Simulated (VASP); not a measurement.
# PtSe2 with r2SCAN: from relaxation to properties, part 2 of 5

What structure and properties does r2SCAN give PtSe2, and how near are they to the measured ones? The start is a cell from a database of measured crystal structures.

VASP 6.6.1, plane waves and PAW; the level of theory is named at each step.

So far, gap on the k-mesh (eV): step 2 (relaxing cell and atoms (r2SCAN)) 0.603. The relaxed cell has a = 3.726, c = 5.637 Å (conventional setting).

## 3. Second relaxation

Level of this step: r2SCAN; plane waves and PAW (Pt, Se) (VASP).

The basis stayed that of the start cell while the cell moved. A rerun from the cell reached resets it; the error of the finite cutoff stays.

Contents of INCAR:

```
SYSTEM = PtSe2
PREC = Accurate
ENCUT = 400
EDIFF = 1E-06
NELM = 100
ISMEAR = 0
SIGMA = 0.05
LREAL = .FALSE.
ALGO = Normal
METAGGA = R2SCAN
LASPH = .TRUE.
NBANDS = 17
LORBIT = 11
LWAVE = .FALSE.
LCHARG = .FALSE.
KPAR = 2
IBRION = 2
NSW = 60
ISIF = 3
EDIFFG = -0.01
```

Contents of POSCAR:

```
PtSe2
1.0
    3.7264270972      0.0000000000      0.0000000000
   -1.8632135486      3.2271805315      0.0000000000
    0.0000000000      0.0000000000      5.6372337924
Pt Se
1 2
Direct
    0.0000000000      0.0000000000      0.0000000000
    0.3333333333      0.6666666667      0.2316206540
    0.6666666667      0.3333333333      0.7683793460
```

Contents of KPOINTS:

```
Automatic mesh
0
Gamma
6 6 4
0 0 0
```

The projector-augmented-wave data sets are Pt and Se (PBE family, release 64).

Command:

```sh
> mpirun -np 2 vasp_std
```

Output:

```text
[banner, memory and clock lines left out]
running    2 mpi-ranks, on    1 nodes
 distrk:  each k-point on    1 cores,    2 groups
 distr:  one band on    1 cores,    1 groups

 POSCAR found type information on POSCAR PtSe
 POSCAR found :  2 types and       3 ions
 [... a notice as in an earlier step ...]

 LDA part: xc-table for (None), standard interpolation
 POSCAR, INCAR and KPOINTS ok, starting setup
 FFT: planning ... GRIDC
 FFT: planning ... GRID_SOFT
 FFT: planning ... GRID
 WAVECAR not read
 entering main loop
       N       E                     dE             d eps       ncg     rms          rms(c)
DAV:   1     0.237996268532E+02    0.23800E+02   -0.86882E+03   824   0.924E+02
DAV:   2    -0.836467138757E+02   -0.10745E+03   -0.10430E+03  1057   0.198E+02
DAV:   3    -0.876118247353E+02   -0.39651E+01   -0.39487E+01   992   0.399E+01
DAV:   4    -0.876395412482E+02   -0.27717E-01   -0.27708E-01  1036   0.360E+00
DAV:   5    -0.876398908523E+02   -0.34960E-03   -0.34959E-03  1016   0.380E-01    0.129E+01
DAV:   6    -0.818131753640E+02    0.58267E+01   -0.84074E+00   858   0.269E+01    0.875E+00
DAV:   7    -0.814684898389E+02    0.34469E+00   -0.12490E+00   855   0.116E+01    0.422E+00
DAV:   8    -0.815022411436E+02   -0.33751E-01   -0.12818E-01   894   0.259E+00    0.116E+00
DAV:   9    -0.814926539861E+02    0.95872E-02   -0.34062E-02   899   0.199E+00    0.196E-01
DAV:  10    -0.814933619406E+02   -0.70795E-03   -0.45720E-03  1005   0.462E-01    0.887E-02
DAV:  11    -0.814934094596E+02   -0.47519E-04   -0.13123E-04   936   0.917E-02    0.462E-02
DAV:  12    -0.814933999888E+02    0.94708E-05   -0.15091E-05  1020   0.254E-02    0.559E-03
DAV:  13    -0.814934001039E+02   -0.11515E-06   -0.32994E-07   643   0.470E-03
   1 F= -.81493400E+02 E0= -.81493400E+02  d E =-.814934E+02
 curvature:   0.00 expect dE= 0.000E+00 dE for cont linesearch  0.000E+00
 trial: gam= 0.00000 g(F)=  0.147E-05 g(S)=  0.120E-03 ort = 0.000E+00 (trialstep = 0.100E+01)
 search vector abs. value=  0.122E-03
 bond charge predicted
       N       E                     dE             d eps       ncg     rms          rms(c)
DAV:   1    -0.814940645801E+02   -0.66459E-03   -0.13626E-02   823   0.930E-01    0.144E-01
DAV:   2    -0.814935514979E+02    0.51308E-03   -0.22828E-03   864   0.503E-01    0.831E-02
DAV:   3    -0.814934693979E+02    0.82100E-04   -0.17964E-04   897   0.140E-01    0.353E-02
DAV:   4    -0.814934500194E+02    0.19378E-04   -0.10471E-04   876   0.553E-02    0.136E-02
DAV:   5    -0.814934493037E+02    0.71572E-06   -0.32339E-06   948   0.134E-02
   2 F= -.81493449E+02 E0= -.81493449E+02  d E =-.491998E-04
[... from here on, the cycles between the ionic steps are left out ...]
   3 F= -.81493449E+02 E0= -.81493449E+02  d E =-.486843E-04
   4 F= -.81493495E+02 E0= -.81493495E+02  d E =-.460797E-04
   5 F= -.81493609E+02 E0= -.81493609E+02  d E =-.160249E-03
   6 F= -.81493736E+02 E0= -.81493736E+02  d E =-.287131E-03
   7 F= -.81493749E+02 E0= -.81493749E+02  d E =-.299957E-03
   8 F= -.81493848E+02 E0= -.81493848E+02  d E =-.988557E-04
   9 F= -.81494055E+02 E0= -.81494055E+02  d E =-.306255E-03
  10 F= -.81494090E+02 E0= -.81494090E+02  d E =-.340864E-03
  11 F= -.81494135E+02 E0= -.81494135E+02  d E =-.386710E-03
  12 F= -.81494067E+02 E0= -.81494067E+02  d E =0.681525E-04
 trial-energy change:    0.000068  1 .order    0.000077   -0.000080    0.000233
 step:   0.4176(harm=  0.3676)  dis= 0.00075  next Energy=   -81.494147 (dE=-0.117E-04)
 bond charge predicted
       N       E                     dE             d eps       ncg     rms          rms(c)
DAV:   1    -0.814941474955E+02   -0.81108E-04   -0.11395E-02   820   0.659E-01    0.665E-02
DAV:   2    -0.814941652911E+02   -0.17796E-04   -0.51343E-04   962   0.155E-01    0.404E-02
DAV:   3    -0.814941528401E+02    0.12451E-04   -0.24493E-05   955   0.423E-02    0.211E-02
DAV:   4    -0.814941489767E+02    0.38633E-05   -0.14860E-05   951   0.288E-02    0.663E-03
DAV:   5    -0.814941485982E+02    0.37854E-06   -0.76650E-07   465   0.640E-03
  13 F= -.81494149E+02 E0= -.81494149E+02  d E =-.131435E-04
 curvature:  -0.59 expect dE=-0.493E-06 dE for cont linesearch -0.220E-06
 trial: gam= 0.00000 g(F)=  0.706E-06 g(S)=  0.135E-06 ort =-0.812E-05 (trialstep = 0.124E+01)
 search vector abs. value=  0.841E-06
 reached required accuracy - stopping structural energy minimisation
```

Elapsed: 3.1 min, on 2 MPI ranks of AMD EPYC 9R45, shared host; peak memory 0.32 GiB.

From OUTCAR (step 3):

```text
  LATTYP: Found a hexagonal cell.
 ALAT       =     3.7264270972
 C/A-ratio  =     1.5127717906

The static configuration has the point symmetry D_3d.

 Found     24 irreducible k-points:

   dimension x,y,z NGX =    24 NGY =   24 NGZ =   40
   dimension x,y,z NGXF=    48 NGYF=   48 NGZF=   80

   ENCUT  =  400.0 eV  29.40 Ry    5.42 a.u.   6.08  6.08  9.19*2*pi/ulx,y,z

   NELECT =      22.0000    total number of electrons

 E-fermi :   4.7662

 k-point     1 :       0.0000    0.0000    0.0000
  band No.  band energies     occupation
    ...
      7       0.8078      2.00000
      8       2.2333      2.00000
      9       3.8216      2.00000
     10       3.8216      2.00000
     11       4.4974      2.00000
     12       6.7840      0.00000
     13       6.7840      0.00000
     14       9.2780      0.00000
     15       9.6070      0.00000
     16      12.7715      0.00000
    ...

 k-point     2 :       0.1667    0.0000    0.0000
  band No.  band energies     occupation
    ...
      7       0.6287      2.00000
      8       1.7170      2.00000
      9       3.2364      2.00000
     10       3.6615      2.00000
     11       4.3258      2.00000
     12       5.9220      0.00000
     13       6.6239      0.00000
     14      10.5030      0.00000
     15      10.7921      0.00000
     16      12.3264      0.00000
    ...

  Total       -0.0002236     -0.0002236      0.0028793     -0.0000000     -0.0000000      0.0000000
  in kB       -0.0052033     -0.0052033      0.0669922     -0.0000000     -0.0000000      0.0000000
  external PRESSURE =       0.0188619 kB  Pullay stress =       0.0000000 kB

  energy-cutoff  :      400.00
  volume of cell :       68.86
      direct lattice vectors                 reciprocal lattice vectors
     3.722009756  0.000000000  0.000000000     0.268672052  0.155117882 -0.000000000
    -1.861004878  3.223355002 -0.000000000    -0.000000000  0.310235763  0.000000000
     0.000000000 -0.000000000  5.739697803    -0.000000000  0.000000000  0.174225200

 POSITION                                       TOTAL-FORCE (eV/Angst)
 -----------------------------------------------------------------------------------
     -0.00000      0.00000      0.00000        -0.000000     -0.000000      0.000000
     -0.00000      2.14890      1.30865         0.000000     -0.000000      0.002706
      1.86100      1.07445      4.43105        -0.000000      0.000000     -0.002706
 -----------------------------------------------------------------------------------
    total drift:                                0.000000      0.000000     -0.000000

  FREE ENERGIE OF THE ION-ELECTRON SYSTEM (eV)
  ---------------------------------------------------
  free  energy   TOTEN  =       -81.4941485982 eV

  energy  without entropy=      -81.4941485982  energy(sigma->0) =      -81.49414860

 total charge
# of ion       s       p       d       tot
------------------------------------------
    1        0.669   0.696   7.976   9.341
    2        1.478   2.287   0.059   3.824
    3        1.478   2.287   0.059   3.824
--------------------------------------------------
tot          3.625   5.271   8.093  16.989

[... 4 parts as in an earlier step ...]

[... 6 further parts left out ...]
```

Step by step:

| step | energy less that of the first step (eV) | largest force (eV/Å) | pressure (GPa) | volume (Å³) |
| --- | --- | --- | --- | --- |
| 1 | 0.0000 | 0.0039 | 0.09 | 67.79 |
| 2 | 0.0000 | 0.0271 | -0.09 | 67.92 |
| 3 | 0.0000 | 0.0252 | -0.09 | 67.90 |
| 4 | -0.0001 | 0.0252 | -0.06 | 67.92 |
| 5 | -0.0002 | 0.0272 | -0.03 | 67.98 |
| 6 | -0.0003 | 0.0310 | 0.04 | 68.10 |
| 7 | -0.0003 | 0.0317 | 0.06 | 68.15 |
| 8 | -0.0004 | 0.0290 | 0.04 | 68.24 |
| 9 | -0.0007 | 0.0207 | -0.01 | 68.53 |
| 10 | -0.0007 | 0.0022 | -0.12 | 69.10 |
| 11 | -0.0007 | 0.0088 | -0.07 | 68.88 |
| 12 | -0.0007 | 0.0285 | 0.21 | 68.82 |
| 13 | -0.0007 | 0.0027 | 0.00 | 68.86 |

| conventional cell, symmetrised | before | after | change |
| --- | --- | --- | --- |
| a (Å) | 3.726 | 3.722 | -0.1 % |
| b (Å) | 3.726 | 3.722 | -0.1 % |
| c (Å) | 5.637 | 5.740 | +1.8 % |
| volume (Å³/atom) | 22.60 | 22.95 | +1.6 % |

The atoms that moved most (Å, as changes of fractional coordinates times the final cell):

| atom | dx | dy | dz | length |
| --- | --- | --- | --- | --- |
| Se3 | 0.000 | 0.000 | 0.021 | 0.021 |
| Se2 | 0.000 | 0.000 | -0.021 | 0.021 |

Final coordinates:

```cif
data_structure
_symmetry_space_group_name_H-M 'P 1'
_symmetry_Int_Tables_number 1
_cell_length_a 3.7220
_cell_length_b 3.7220
_cell_length_c 5.7397
_cell_angle_alpha 90.000
_cell_angle_beta 90.000
_cell_angle_gamma 120.000
_cell_volume 68.86
loop_
_atom_site_label
_atom_site_type_symbol
_atom_site_fract_x
_atom_site_fract_y
_atom_site_fract_z
_atom_site_occupancy
Pt1 Pt 0.00000 0.00000 0.00000 1
Se2 Se 0.33333 0.66667 0.22800 1
Se3 Se 0.66667 0.33333 0.77200 1
```

Numbers from this step:

```yaml
free_energy_toten: -81.4941 eV
fermi_energy: 4.766 eV
pressure: 0.001886 GPa
scf_cycles_over_all_ionic_steps: 77
gap_on_the_k_mesh: 0.7683 eV
least_direct_gap_on_the_k_mesh: 1.332 eV
```

It ends with a largest force of 0.003 eV/Å and a pressure of 0.00 GPa.

## 4. Single point with fields (r2SCAN)

A single point on the relaxed cell gives a clean self-consistent state, with density, ELF and potential written out.

INCAR, as its differences from that of step 3:

```diff
@@ -14,7 +14,5 @@
 LWAVE = .FALSE.
-LCHARG = .FALSE.
-KPAR = 2
-IBRION = 2
-NSW = 60
-ISIF = 3
-EDIFFG = -0.01
+LCHARG = .TRUE.
+ISIF = 2
+LELF = .TRUE.
+LVHAR = .TRUE.
```

Contents of POSCAR:

```
PtSe2
1.0
    3.7220097560      0.0000000000      0.0000000000
   -1.8610048780      3.2233550018      0.0000000000
    0.0000000000      0.0000000000      5.7396978028
Pt Se
1 2
Direct
    0.0000000000      0.0000000000      0.0000000000
    0.3333333333      0.6666666667      0.2279998373
    0.6666666667      0.3333333333      0.7720001627
```

KPOINTS is that of step 3.

Command:

```sh
> mpirun -np 2 vasp_std
```

Output:

```text
[banner, memory and clock lines left out]
running    2 mpi-ranks, on    1 nodes
 distrk:  each k-point on    2 cores,    1 groups
 distr:  one band on    1 cores,    2 groups

 POSCAR found type information on POSCAR PtSe
 POSCAR found :  2 types and       3 ions
 [... a notice as in an earlier step ...]

 LDA part: xc-table for (None), standard interpolation
|                                                                             |
|           W    W    AA    RRRRR   N    N  II  N    N   GGGG   !!!           |
|           W    W   A  A   R    R  NN   N  II  NN   N  G    G  !!!           |
|           W    W  A    A  R    R  N N  N  II  N N  N  G       !!!           |
|           W WW W  AAAAAA  RRRRR   N  N N  II  N  N N  G  GGG   !            |
|           WW  WW  A    A  R   R   N   NN  II  N   NN  G    G                |
|           W    W  A    A  R    R  N    N  II  N    N   GGGG   !!!           |
|                                                                             |
|     The number of bands has been changed from the values supplied in        |
|     The orbitals not found in the WAVECAR file will be initialized with     |
|     random numbers, which is usually adequate. For correlated               |
|     calculations, however, you should redo the groundstate calculation.     |
|     I found NBANDS = 17. Now, NBANDS = 18.                                  |
|                                                                             |

 POSCAR, INCAR and KPOINTS ok, starting setup
 FFT: planning ... GRIDC
 FFT: planning ... GRID_SOFT
 FFT: planning ... GRID
 WAVECAR not read
 entering main loop
       N       E                     dE             d eps       ncg     rms          rms(c)
DAV:   1     0.246580651724E+02    0.24658E+02   -0.85543E+03   896   0.868E+02
DAV:   2    -0.831327119564E+02   -0.10779E+03   -0.10463E+03  1048   0.193E+02
DAV:   3    -0.876057462616E+02   -0.44730E+01   -0.44356E+01  1084   0.397E+01
DAV:   4    -0.876405238163E+02   -0.34778E-01   -0.34763E-01  1010   0.374E+00
DAV:   5    -0.876409471840E+02   -0.42337E-03   -0.42336E-03  1060   0.409E-01    0.129E+01
DAV:   6    -0.818145696373E+02    0.58264E+01   -0.78072E+00   922   0.254E+01    0.870E+00
DAV:   7    -0.814703910777E+02    0.34418E+00   -0.11754E+00   878   0.109E+01    0.423E+00
DAV:   8    -0.815030692827E+02   -0.32678E-01   -0.11382E-01   950   0.236E+00    0.113E+00
DAV:   9    -0.814940998982E+02    0.89694E-02   -0.30334E-02   922   0.184E+00    0.192E-01
DAV:  10    -0.814948065466E+02   -0.70665E-03   -0.42167E-03  1010   0.428E-01    0.879E-02
DAV:  11    -0.814948441209E+02   -0.37574E-04   -0.13221E-04   962   0.905E-02    0.460E-02
DAV:  12    -0.814948350742E+02    0.90467E-05   -0.16722E-05  1044   0.250E-02    0.461E-03
DAV:  13    -0.814948351400E+02   -0.65782E-07   -0.28491E-07   670   0.397E-03
   1 F= -.81494835E+02 E0= -.81494835E+02  d E =-.140617E-16
```

Run time: 27 s. Hardware: 2 MPI ranks; peak memory 0.26 GiB; 52 s of CPU time.

OUTCAR, selected parts (step 4):

```text
  LATTYP: Found a hexagonal cell.
 ALAT       =     3.7220097560
 C/A-ratio  =     1.5420963885

The static configuration has the point symmetry D_3d.

 Found     24 irreducible k-points:

   k-points           NKPTS =     24   k-points in BZ     NKDIM =     24   number of bands    NBANDS=     18

   ENCUT  =  400.0 eV  29.40 Ry    5.42 a.u.   6.07  6.07  9.36*2*pi/ulx,y,z

   NELECT =      22.0000    total number of electrons

 E-fermi :   4.7722

 k-point     1 :       0.0000    0.0000    0.0000
  band No.  band energies     occupation
    ...
      7       0.8075      2.00000
      8       2.2330      2.00000
      9       3.8215      2.00000
     10       3.8215      2.00000
     11       4.4972      2.00000
     12       6.7838      0.00000
     13       6.7838      0.00000
     14       9.2778      0.00000
     15       9.6069      0.00000
     16      12.7714      0.00000
    ...

 k-point     2 :       0.1667    0.0000    0.0000
  band No.  band energies     occupation
    ...
      7       0.6285      2.00000
      8       1.7168      2.00000
      9       3.2362      2.00000
     10       3.6614      2.00000
     11       4.3257      2.00000
     12       5.9218      0.00000
     13       6.6237      0.00000
     14      10.5028      0.00000
     15      10.7919      0.00000
     16      12.3263      0.00000
    ...

  Total        0.0063081      0.0063081      0.0161853      0.0000000      0.0000000      0.0000000
  in kB        0.1467698      0.1467698      0.3765806      0.0000000      0.0000000      0.0000000
  external PRESSURE =       0.2233734 kB  Pullay stress =       0.0000000 kB

  energy-cutoff  :      400.00
  volume of cell :       68.86
      direct lattice vectors                 reciprocal lattice vectors
     3.722009756  0.000000000  0.000000000     0.268672052  0.155117882  0.000000000
    -1.861004878  3.223355002  0.000000000     0.000000000  0.310235763  0.000000000
     0.000000000  0.000000000  5.739697803     0.000000000  0.000000000  0.174225200

 POSITION                                       TOTAL-FORCE (eV/Angst)
 -----------------------------------------------------------------------------------
      0.00000      0.00000      0.00000         0.000000      0.000000      0.000000
     -0.00000      2.14890      1.30865        -0.000000      0.000000      0.001853
      1.86100      1.07445      4.43105         0.000000     -0.000000     -0.001853
 -----------------------------------------------------------------------------------
    total drift:                                0.000000      0.000000     -0.000000

  FREE ENERGIE OF THE ION-ELECTRON SYSTEM (eV)
  ---------------------------------------------------
  free  energy   TOTEN  =       -81.4948351400 eV

  energy  without entropy=      -81.4948351400  energy(sigma->0) =      -81.49483514

[... 3 parts as in an earlier step ...]

[... 7 further parts left out ...]
```

This step gave:

| Property | Result |
| --- | --- |
| SCF cycles | 13 |
| bands | 18 |
| free energy (TOTEN) | -81.4948 eV |
| Fermi energy | 4.772 eV |
| pressure | 0.02234 GPa |
| gap on the k-mesh | 0.7684 eV |

Valence electrons inside each PAW sphere by angular momentum. Sphere charges, by row:

| atom | s (e) | p (e) | d (e) | tot (e) |
| --- | --- | --- | --- | --- |
| Pt1 | 0.669 | 0.696 | 7.976 | 9.341 |
| Se2 | 1.478 | 2.287 | 0.059 | 3.824 |
| Se3 | 1.478 | 2.287 | 0.059 | 3.824 |

Electrostatic potential energy in the ac plane at fractional y = 0.000, with atoms of Pt within 0.2 Å of it. With pseudopotentials it is smooth inside the atoms' cores, unlike the true potential.

Ten even steps from '0' (-63 eV) to '9' (5 eV), each cell a mean:
```
00158999997410
01368999998531
44689999999864
78899988899988
99999988899999
99999988999999
99999999999999
99999999999999
99999999999999
99999999999999
99999999999999
99999999999999
99999999999999
99999999999999
99999998999999
99999988899999
88999988899998
56789998999875
12478999998632
00258999998410
00158999997300
```
Columns run along a (3.7 Å; values clipped at the 3rd and 97th percentile), rows up along c (5.7 Å). Atoms in or near the plane, at fractional coordinates: Pt at (0.00, 0.00).

ELF in the ac plane at fractional y = 0.000, with atoms of Pt within 0.2 Å of it. It is the smooth field of the valence electrons, not physical close to the nuclei.

Ten even steps from '_' (0.00) to '@' (0.72), each cell a mean:
```
____..====--::::::--==--..__
....::==================::..
========++**######**++======
++++====**%%%%%%%%##**====++
------==**%%@@@@@@%%**==----
::::::==**%%@@@@@@%%**--::::
__....--++%%@@@@@@##++::....
______::==**%%%%##**--..____
________..::--==--::..______
____________....____________
____________________________
________..::----::::..______
______..--++####**++--..____
____..--++%%@@@@@@##++::..__
....::--**%%@@@@@@%%++--::..
------==**%%@@@@@@%%**------
++======**%%@@@@%%%%**======
++++====++##########++====++
::::--====++++++++++====--::
____..====----::----==--..__
..__..====--::..::--==--____
```
Columns run along a (3.7 Å), rows up along c (5.7 Å). Atoms in or near the plane, at fractional coordinates: Pt at (0.00, 0.00).

Valence density in the ac plane at fractional y = 0.000, with atoms of Pt within 0.2 Å of it. It is the smooth field of the valence electrons, not physical close to the nuclei.

Ten even steps from '0' (0.0 e/Å³) to '9' (3.6 e/Å³), each cell a mean:
```
87521000001357
65321000001245
43210000001123
11100000000011
00000000000000
00000000000000
00000000000000
00000000000000
00000000000000
00000000000000
00000000000000
00000000000000
00000000000000
00000000000000
00000000000000
00000000000000
11000000000001
32110000000112
65311000001235
87421000001357
98531000001468
```
Columns run along a (3.7 Å), rows up along c (5.7 Å). Atoms in or near the plane, at fractional coordinates: Pt at (0.00, 0.00).

In this run the pressure is 0.02 GPa, small enough to go on.

(Continued in part 3 of 5.)

[Lines on the potential files, build, host, timing and source positions are cut from VASP's logs without a mark.]

[Logs are printed without paths, hosts, clocks, repeated set-up lines and the standing remarks that a program may print on its own settings, such as how far it seeks lower states.]

[Hosts, paths, dates, database ids (printed as entryN), source tags and the programs' standing remarks are cut or masked in the printed files.]

[A measured line is paired with the nearest computed mode of its activity, which favours agreement.]

[In band tables of VASP the shares of atoms and orbitals are scaled to a sum of 1 inside the atoms' spheres.]
